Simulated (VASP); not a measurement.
# TlBr (Pmmm) in VASP: further runs, part 2 of 2

VASP 6.6.1.

## Step 3: Single point, r2SCAN (strain -0.0200 x Voigt [1, -1, 0, 0, 0, 0])

Input file POSCAR:

```
TlBr
1.0
    3.8906000000      0.0000000000      0.0000000000
    0.0000000000      4.0494000000      0.0000000000
    0.0000000000      0.0000000000      3.9700000000
Tl Br
1 1
Direct
    0.0000000000      0.0000000000      0.0000000000
    0.5000000000      0.5000000000      0.5000000000
```

Input file INCAR.step1:

```
ALGO = Normal
EDIFF = 1E-5
ENCUT = 550
GGA = PE
GGA_COMPAT = False
ISMEAR = 0
LASPH = True
LCHARG = False
LREAL = False
LWAVE = True
NBANDS = 17
NELM = 120
PREC = Accurate
SIGMA = 0.05
```

Input file INCAR.step2:

```
ALGO = Normal
EDIFF = 1E-6
ENCUT = 550
GGA_COMPAT = False
ISIF = 2
ISMEAR = 0
ISTART = 1
LASPH = True
LCHARG = False
LMIXTAU = True
LREAL = False
LWAVE = False
METAGGA = R2SCAN
NBANDS = 17
NELM = 120
PREC = Accurate
SIGMA = 0.05
```

Input file KPOINTS:

```
k-points
0
Gamma
  8 8 8
```

Potentials or basis: VASP PAW PBE potentials, release 64 (Tl_d, Br).

Started as:

```sh
cat potpaw_PBE.64/Tl_d/POTCAR potpaw_PBE.64/Br/POTCAR > POTCAR
cp INCAR.step1 INCAR
mpirun -np 1 vasp_std > vasp.out
cp INCAR.step2 INCAR
mpirun -np 1 vasp_std > vasp.out
```

It took 4.1 min on 1 thread of Intel Xeon 6975P-C (Granite Rapids), shared host; peak memory 0.28 GiB.

Results (log left out):

```
Free energy            : -68.3751 eV
Pressure               : 0.5 GPa
Band gap on the k mesh : 2.10 eV, indirect (least direct gap 2.21 eV)
```

Stress tensor (GPa, compression positive):
```
 1.05  0.00  0.00
 0.00 -0.03  0.00
 0.00  0.00  0.48
```

Levels at points of the mesh, in eV from the valence-band top:
| k point | band 7 | band 8 | band 9 | band 10 | band 11 | band 12 | band 13 | band 14 |
| --- | --- | --- | --- | --- | --- | --- | --- | --- |
| (0.00, 0.00, 0.00) | -4.67 | -1.60 | -1.44 | -1.28 | 7.34 | 7.53 | 7.64 | 7.69 |
| (0.50, 0.00, 0.00) | -5.59 | -1.03 | -0.92 | -0.12 | 2.10 | 5.97 | 6.29 | 8.48 |
| (0.00, 0.50, 0.00) | -5.78 | -0.97 | -0.84 | 0.00 | 2.36 | 6.08 | 6.42 | 8.56 |
| (0.50, 0.50, 0.00) | -3.79 | -3.11 | -3.06 | -0.86 | 5.03 | 5.42 | 7.86 | 8.30 |
| (0.00, 0.00, 0.50) | -5.69 | -1.06 | -0.82 | -0.06 | 2.22 | 5.86 | 6.53 | 8.53 |
| (0.50, 0.00, 0.50) | -3.68 | -3.07 | -3.04 | -0.95 | 4.99 | 5.18 | 7.65 | 8.16 |
| (0.00, 0.50, 0.50) | -3.91 | -3.12 | -3.10 | -0.75 | 5.26 | 5.46 | 8.08 | 8.45 |
| (0.50, 0.50, 0.50) | -2.78 | -2.14 | -2.08 | -2.03 | 2.31 | 2.44 | 2.56 | 13.35 |

Caveat: the cell differs from its parent crystal (strain -0.0200 x Voigt [1, -1, 0, 0, 0, 0]); the PAW data sets were made with another functional, which shifts forces and pressure a little; spin-orbit coupling is left out, which moves the levels of the heavy elements.

## Step 4: Single point, r2SCAN (strain +0.0150 x Voigt [1, -1, 0, 0, 0, 0])

Input file POSCAR:

```
TlBr
1.0
    4.0295500000      0.0000000000      0.0000000000
    0.0000000000      3.9104500000      0.0000000000
    0.0000000000      0.0000000000      3.9700000000
Tl Br
1 1
Direct
    0.0000000000      0.0000000000      0.0000000000
    0.5000000000      0.5000000000      0.5000000000
```

Input file INCAR.step1:

```
SYSTEM = TlBr
ALGO     = Normal         ! electronic algorithm
EDIFF    = 1E-5           ! SCF threshold, eV
ENCUT    = 550            ! plane-wave cutoff, eV
GGA      = PE             ! functional
GGA_COMPAT= .FALSE.      
ISMEAR   = 0              ! smearing method
LASPH    = .TRUE.         ! aspherical terms in the spheres
LCHARG   = .FALSE.        ! write CHGCAR
LREAL    = .FALSE.        ! projectors in reciprocal space
LWAVE    = .TRUE.         ! write WAVECAR
NBANDS   = 17             ! bands
NELM     = 120            ! most SCF steps
PREC     = Accurate       ! precision mode
SIGMA    = 0.05           ! smearing width, eV
```

Input file INCAR.step2:

```
SYSTEM = TlBr
ALGO     = Normal         ! electronic algorithm
EDIFF    = 1E-6           ! SCF threshold, eV
ENCUT    = 550            ! plane-wave cutoff, eV
GGA_COMPAT= .FALSE.      
ISIF     = 2              ! what is computed and relaxed
ISMEAR   = 0              ! smearing method
ISTART   = 1            
LASPH    = .TRUE.         ! aspherical terms in the spheres
LCHARG   = .FALSE.        ! write CHGCAR
LMIXTAU  = .TRUE.       
LREAL    = .FALSE.        ! projectors in reciprocal space
LWAVE    = .FALSE.        ! write WAVECAR
METAGGA  = R2SCAN         ! meta-GGA
NBANDS   = 17             ! bands
NELM     = 120            ! most SCF steps
PREC     = Accurate       ! precision mode
SIGMA    = 0.05           ! smearing width, eV
```

Input file KPOINTS:

```
k-points
0
G
  8 8 8
  0 0 0
```

Potentials or basis: VASP PAW PBE potentials, release 64 (Tl_d, Br).

Started as:

```sh
cat potpaw_PBE.64/Tl_d/POTCAR potpaw_PBE.64/Br/POTCAR > POTCAR
cp INCAR.step1 INCAR
mpirun -np 1 vasp_std > vasp.out
cp INCAR.step2 INCAR
mpirun -np 1 vasp_std > vasp.out
```

OUTCAR:

```text
SYSTEM = TlBr
   EDIFF = 1E-6
   ENCUT = 550
   ISIF = 2
   ISMEAR = 0
   ISTART = 1
   LASPH = .TRUE.
   LREAL = .FALSE.
   METAGGA = R2SCAN
   NELM = 120
   PREC = Accurate

 ion  position               nearest neighbor table
   1  0.000  0.000  0.000-   2 3.44   2 3.44   2 3.44   2 3.44   2 3.44   2 3.44   2 3.44   2 3.44

   2  0.500  0.500  0.500-   1 3.44   1 3.44   1 3.44   1 3.44   1 3.44   1 3.44   1 3.44   1 3.44

  LATTYP: Found a simple orthorhombic cell.
 ALAT       =     3.9104500000
 B/A-ratio  =     1.0152284264
 C/A-ratio  =     1.0304568528

  Lattice vectors:

[... 652 lines left out ...]
      5      -8.1367      2.00000
      6      -8.0944      2.00000
[... 9 lines left out ...]
     16      13.5804      0.00000
     17      13.9158      0.00000

 [... further k-points ...]
[... 5 lines left out ...]
  --------------------------------------------------------------------------------------
  -------------------------------------------------------------------------------------
  Total        0.0387824      0.3536434      0.1902772      0.0000000      0.0000000      0.0000000
  in kB        0.9932793      9.0573748      4.8733047      0.0000000      0.0000000      0.0000000
  external PRESSURE =       4.9746529 kB  Pullay stress =       0.0000000 kB

 VOLUME and BASIS-vectors are now :
 -----------------------------------------------------------------------------
  energy-cutoff  :      550.00
  volume of cell :       62.56
      direct lattice vectors                 reciprocal lattice vectors
     4.029550000  0.000000000  0.000000000     0.248166669  0.000000000  0.000000000
     0.000000000  3.910450000  0.000000000     0.000000000  0.255725044  0.000000000
     0.000000000  0.000000000  3.970000000     0.000000000  0.000000000  0.251889169

 POSITION                                       TOTAL-FORCE (eV/Angst)
 -----------------------------------------------------------------------------------
      0.00000      0.00000      0.00000         0.000000      0.000000      0.000000
      2.01478      1.95522      1.98500         0.000000      0.000000      0.000000
 -----------------------------------------------------------------------------------
    total drift:                                0.000000      0.000000     -0.000000

  FREE ENERGIE OF THE ION-ELECTRON SYSTEM (eV)
  ---------------------------------------------------
  free  energy   TOTEN  =       -68.3770073846 eV

  energy  without entropy=      -68.3770073846  energy(sigma->0) =      -68.37700738
```

Run time: 3.7 min. Hardware: 1 thread of Intel Xeon 6975P-C (Granite Rapids), shared host; peak memory 0.28 GiB.

What came out:

| Quantity | Value |
| --- | --- |
| Free energy | -68.3770 eV |
| Pressure | 0.5 GPa |
| Band gap on the k mesh | 2.15 eV, indirect (least direct gap 2.23 eV) |

Caveat: the cell differs from its parent crystal (strain +0.0150 x Voigt [1, -1, 0, 0, 0, 0]); the PAW data sets were made with another functional, which shifts forces and pressure a little; spin-orbit coupling is left out, which moves the levels of the heavy elements.

## Step 5: Overview

| cell | gap on the mesh (eV) | pressure (GPa) |
| --- | --- | --- |
| a = 3.990, b = 3.950, c = 3.970 Å, 2 atoms | 2.24 | 0.5 |
| a = 3.891, b = 4.049, c = 3.970 Å, 2 atoms | 2.10 | 0.5 |
| a = 4.030, b = 3.910, c = 3.970 Å, 2 atoms | 2.15 | 0.5 |

Alike in all rows: task single point; level r2SCAN; potentials or basis VASP PAW PBE potentials, release 64 (Tl_d, Br); no spin polarisation; k mesh 8 × 8 × 8; cutoff (eV) 550; smearing gaussian 0.05 eV.

Caveats: the PAW data sets were made with another functional, which shifts forces and pressure a little; spin-orbit coupling is left out, which moves the levels of the heavy elements.

Absolute energies hang on the potentials; compare differences alone.
